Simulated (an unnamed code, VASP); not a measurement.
# HfS2: VASP beside the unnamed code, part 3 of 3

Wanted: the spread between two codes on one cell, functional and k mesh. The cell is taken from a series of runs on this material, whose earlier steps may have relaxed, scaled, displaced or heated it; both programs get it as it stands.

VASP 6.6.1 and the unnamed code.

So far: The starting structure; the unnamed code: zone-centre phonons, RPBE; VASP: zone-centre phonons, RPBE.

### Step 3. VASP: zone-centre phonons, RPBE (continued)

Level of this step: RPBE; plane waves and PAW (Hf_pv, S) (VASP).

Numbers of over 12 decimals in the logs are rounded to 6 here.

Parts of OUTCAR (step 3):

```text
ion  position               nearest neighbor table
   1  0.000  0.000  0.000-   2 2.58   3 2.58   2 2.58   3 2.58   2 2.58   3 2.58
   2  0.667  0.333  0.815-   1 2.58   1 2.58   1 2.58
   3  0.333  0.667  0.185-   1 2.58   1 2.58   1 2.58

  LATTYP: Found a hexagonal cell.
 ALAT       =     3.6890884219
 C/A-ratio  =     2.1157482115

 Subroutine GETGRP returns: Found 12 space group operations
 (whereof 12 operations were pure point group operations)

The static configuration has the point symmetry D_3d.

 Found     43 irreducible k-points:

   k-points           NKPTS =     43   k-points in BZ     NKDIM =     43   number of bands    NBANDS=     17

   dimension x,y,z NGX =    28 NGY =   28 NGZ =   60
   dimension x,y,z NGXF=    56 NGYF=   56 NGZF=  120

   ENCUT  =  500.0 eV  36.75 Ry    6.06 a.u.   6.73  6.73 14.23*2*pi/ulx,y,z

   NELECT =      22.0000    total number of electrons

 k-points in reciprocal lattice and weights: Automatic mesh
   0.00000000  0.00000000  0.00000000       0.003
   0.11111111  0.00000000  0.00000000       0.019
   0.22222222  0.00000000  0.00000000       0.019
   0.33333333 -0.00000000  0.00000000       0.019
   0.44444444  0.00000000  0.00000000       0.019
   0.11111111  0.11111111  0.00000000       0.019
   0.22222222  0.11111111  0.00000000       0.037
   0.33333333  0.11111111  0.00000000       0.037
   0.44444444  0.11111111  0.00000000       0.019
[...]
0.33333333  0.22222222  0.50000000       0.037
   0.33333333  0.33333333  0.50000000       0.006

 average (electrostatic) potential at core
       1 -42.1222       2 -89.7246       3 -89.7246

  Total       -0.3145274     -0.3145274     -0.2380767      0.0000000      0.0000000     -0.0000000
  in kB       -5.4779392     -5.4779392     -4.1464422      0.0000000      0.0000000     -0.0000000
  external PRESSURE =      -5.0341069 kB  Pullay stress =       0.0000000 kB

  energy-cutoff  :      500.00
  volume of cell :       91.99
      direct lattice vectors                 reciprocal lattice vectors
     3.689088422  0.000000000  0.000000000     0.271069675  0.156502150  0.000000000
    -1.844544211  3.194844290  0.000000000     0.000000000  0.313004300  0.000000000
     0.000000000  0.000000000  7.805182231     0.000000000  0.000000000  0.128120007

 POSITION                                       TOTAL-FORCE (eV/Angst)
 -----------------------------------------------------------------------------------
      0.00000      0.00000      0.00000         0.000000      0.000000      0.000000
      1.84454      1.06495      6.35794        -0.000000      0.000000      0.069867
     -0.00000      2.12990      1.44724        -0.000000     -0.000000     -0.069867
 -----------------------------------------------------------------------------------
    total drift:                                0.000000      0.000000      0.000000

 MACROSCOPIC STATIC DIELECTRIC TENSOR (including local field effects in DFT)
 ------------------------------------------------------
           7.499897    -0.000000     0.000000
          -0.000000     7.499897    -0.000000
           0.000000    -0.000000     2.494096
 ------------------------------------------------------

 PIEZOELECTRIC TENSOR (including local field effects)  for field in x, y, z        (C/m^2)
          XX          YY          ZZ          XY          YZ          ZX
  --------------------------------------------------------------------------------
  x     0.00000     0.00000     0.00000     0.00000     0.00000     0.00000
  y     0.00000     0.00000     0.00000     0.00000     0.00000     0.00000
  z     0.00000     0.00000     0.00000     0.00000     0.00000     0.00000

 BORN EFFECTIVE CHARGES (including local field effects) (in |e|, cummulative output)
 ---------------------------------------------------------------------------------
 ion    1
    1     6.71225    -0.00000     0.00000
    2    -0.00000     6.71225    -0.00000
    3    -0.00000     0.00000     1.06158
 ion    2
    1    -3.35612     0.00000     0.00000
    2     0.00000    -3.35612     0.00000
    3     0.00000    -0.00000    -0.53079
 ion    3
    1    -3.35612     0.00000     0.00000
    2     0.00000    -3.35612     0.00000
    3     0.00000    -0.00000    -0.53079

 Eigenvectors and eigenvalues of the dynamical matrix
 ----------------------------------------------------

   1 f  =    9.236657 THz    58.035625 2PiTHz  308.101702 cm-1    38.199725 meV
             X         Y         Z           dx          dy          dz
      0.000000  0.000000  0.000000    -0.000000    0.000000    0.000000
      1.844544  1.064948  6.357938    -0.000000    0.000000   -0.707107
     -0.000000  2.129896  1.447244     0.000000   -0.000000    0.707107

   2 f  =    8.993547 THz    56.508122 2PiTHz  299.992432 cm-1    37.194304 meV
             X         Y         Z           dx          dy          dz
      0.000000  0.000000  0.000000    -0.000000    0.000000    0.514296
      1.844544  1.064948  6.357938    -0.000000    0.000000   -0.606424
     -0.000000  2.129896  1.447244     0.000000   -0.000000   -0.606424

   3 f  =    7.292063 THz    45.817383 2PiTHz  243.237037 cm-1    30.157535 meV
             X         Y         Z           dx          dy          dz
      0.000000  0.000000  0.000000     0.000000   -0.000000    0.000000
      1.844544  1.064948  6.357938     0.359635   -0.608821   -0.000000
     -0.000000  2.129896  1.447244    -0.359635    0.608821   -0.000000

   4 f  =    7.292063 THz    45.817383 2PiTHz  243.237037 cm-1    30.157535 meV
             X         Y         Z           dx          dy          dz
      0.000000  0.000000  0.000000    -0.000000    0.000000    0.000000
      1.844544  1.064948  6.357938    -0.608821   -0.359635    0.000000
     -0.000000  2.129896  1.447244     0.608821    0.359635   -0.000000

   5 f  =    3.960028 THz    24.881592 2PiTHz  132.092329 cm-1    16.377354 meV
             X         Y         Z           dx          dy          dz
      0.000000  0.000000  0.000000     0.261481   -0.442667    0.000000
      1.844544  1.064948  6.357938    -0.308459    0.522197   -0.000000
     -0.000000  2.129896  1.447244    -0.308459    0.522197   -0.000000

   6 f  =    3.960028 THz    24.881592 2PiTHz  132.092329 cm-1    16.377354 meV
             X         Y         Z           dx          dy          dz
      0.000000  0.000000  0.000000     0.442667    0.261481   -0.000000
      1.844544  1.064948  6.357938    -0.522197   -0.308459   -0.000000
     -0.000000  2.129896  1.447244    -0.522197   -0.308459    0.000000

   7 f/i=    0.000013 THz     0.000083 2PiTHz    0.000441 cm-1     0.000055 meV
             X         Y         Z           dx          dy          dz
      0.000000  0.000000  0.000000     0.608037   -0.604951    0.000000
      1.844544  1.064948  6.357938     0.257716   -0.256408    0.000000
     -0.000000  2.129896  1.447244     0.257716   -0.256408    0.000000

   8 f/i=    0.000013 THz     0.000083 2PiTHz    0.000441 cm-1     0.000055 meV
             X         Y         Z           dx          dy          dz
      0.000000  0.000000  0.000000    -0.604951   -0.608037    0.000000
      1.844544  1.064948  6.357938    -0.256408   -0.257716    0.000000
     -0.000000  2.129896  1.447244    -0.256408   -0.257716    0.000000

   9 f/i=    0.001752 THz     0.011009 2PiTHz    0.058444 cm-1     0.007246 meV
             X         Y         Z           dx          dy          dz
      0.000000  0.000000  0.000000    -0.000000    0.000000    0.857613
      1.844544  1.064948  6.357938    -0.000000    0.000000    0.363662
     -0.000000  2.129896  1.447244    -0.000000    0.000000    0.363662

 MACROSCOPIC STATIC DIELECTRIC TENSOR IONIC CONTRIBUTION
 ------------------------------------------------------
          29.275165    -0.000000     0.000000
          -0.000000    29.275165     0.000000
           0.000000     0.000000     0.141920
 ------------------------------------------------------

 ELASTIC MODULI CONTR FROM IONIC RELAXATION (kBar)
 Direction    XX          YY          ZZ          XY          YZ          ZX
 --------------------------------------------------------------------------------
 XX        -301.2189   -222.1115   -462.9074      0.0000    146.0798     -0.0000
 YY        -222.1115   -301.2189   -462.9074      0.0000   -146.0798      0.0000
 ZZ        -462.9074   -462.9074   -818.9214      0.0000     -0.0000      0.0000
 XY           0.0000      0.0000      0.0000    -39.5537      0.0000    134.0165
 YZ         146.0798   -146.0798     -0.0000      0.0000   -539.5021      0.0000
 ZX          -0.0000      0.0000      0.0000    134.0165      0.0000   -454.0771
 --------------------------------------------------------------------------------

 PIEZOELECTRIC TENSOR IONIC CONTR  for field in x, y, z        (C/m^2)
          XX          YY          ZZ          XY          YZ          ZX
  --------------------------------------------------------------------------------
  x     0.00000    -0.00000     0.00000     0.00000    -0.00000    -0.00000
  y     0.00000     0.00000     0.00000    -0.00000    -0.00000     0.00000
  z     0.00000     0.00000     0.00000    -0.00000     0.00000     0.00000
```

The dielectric response converges more slowly with the mesh than energies do, so tensor and charges may still move on a finer one. Harder data sets than Hf_pv exist (the GW ones), and pressures, volumes and forces can shift noticeably with them.

### Step 4. Side by side

Known differences besides the potentials themselves: fixed occupations in the unnamed code, narrow Gaussian smearing in VASP; VASP's response is taken on the typed mesh, the unnamed code refines its own for the field response alone; the data sets hold 38 valence electrons in the unnamed code (on its default PAW (the set named soft_2) files) and 22 in VASP; the cutoff is 420 eV in the unnamed code and 500 eV in VASP; the unnamed code makes its cores anew for this functional, VASP keeps those of its PBE data sets. Total energies have different zeros and are not compared.

The two programs side by side:

```
                                     quantity  unnamed  VASP  difference
                                        ε∞ xx    7.34   7.50     -2.12 %
                                        ε∞ yy    7.34   7.50     -2.12 %
                                        ε∞ zz    2.50   2.49     +0.05 %
Born charge of Hf1 (mean of the diagonal) (e)    4.78   4.83       -0.05
 Born charge of S2 (mean of the diagonal) (e)   -2.39  -2.41       +0.03
                   optical mode 1 to 2 (cm⁻¹)   135.1  132.1     +2.28 %
                   optical mode 3 to 4 (cm⁻¹)   244.3  243.2     +0.45 %
                        optical mode 5 (cm⁻¹)   299.8  300.0     -0.06 %
                        optical mode 6 (cm⁻¹)   308.3  308.1     +0.07 %
```

Modes are paired by rising frequency, not by their patterns, so a pair may set unlike modes beside each other; they are those without the splitting of longitudinal modes.

### Step 5. What came out

* r.m.s. difference of the optical zone-centre modes, each program's sorted by frequency (zone-centre phonons, RPBE): 1.9 cm⁻¹
* difference in optical mode 1 to 2 (zone-centre phonons, RPBE): +2.3 %

The r.m.s. difference of the optical zone-centre modes, each program's sorted by frequency is 1.9 cm⁻¹ (zone-centre phonons, RPBE). The data sets hold unlike numbers of valence electrons (38 in the unnamed code and 22 in VASP), so part of the differences may come from the potentials. Among the rows given in per cent, the largest difference of the zone-centre phonons, RPBE pair is in optical mode 1 to 2, +2.3 %. How closely two codes agree says nothing of how well the functional describes the real material.

What the underlying runs cost (RPBE, HfS2, 3 atoms, k-mesh 9×9×4), on shared hosts:

| program | run | cutoff | hardware | wall time |
| --- | --- | --- | --- | --- |
| VASP | DFPT phonons and dielectric response | 500 eV | 2 MPI ranks of Intel Xeon Platinum 8488C (Sapphire Rapids) | not given |
| unnamed code | DFPT phonons | 420 eV | 8 threads of AMD EPYC 9R45 (Zen 5) | 20 s |

[Lines on the potential files, build, host, timing and source positions are cut from VASP's logs without a mark.]

[Logs are printed without paths, hosts, clocks, repeated set-up lines and the standing remarks that a program may print on its own settings, such as how far it seeks lower states.]

[Hosts, paths, dates, database ids (printed as entryN), source tags and the programs' standing remarks are cut or masked in the printed files.]

[VASP runs that did not converge can be left out without a line of their own.]
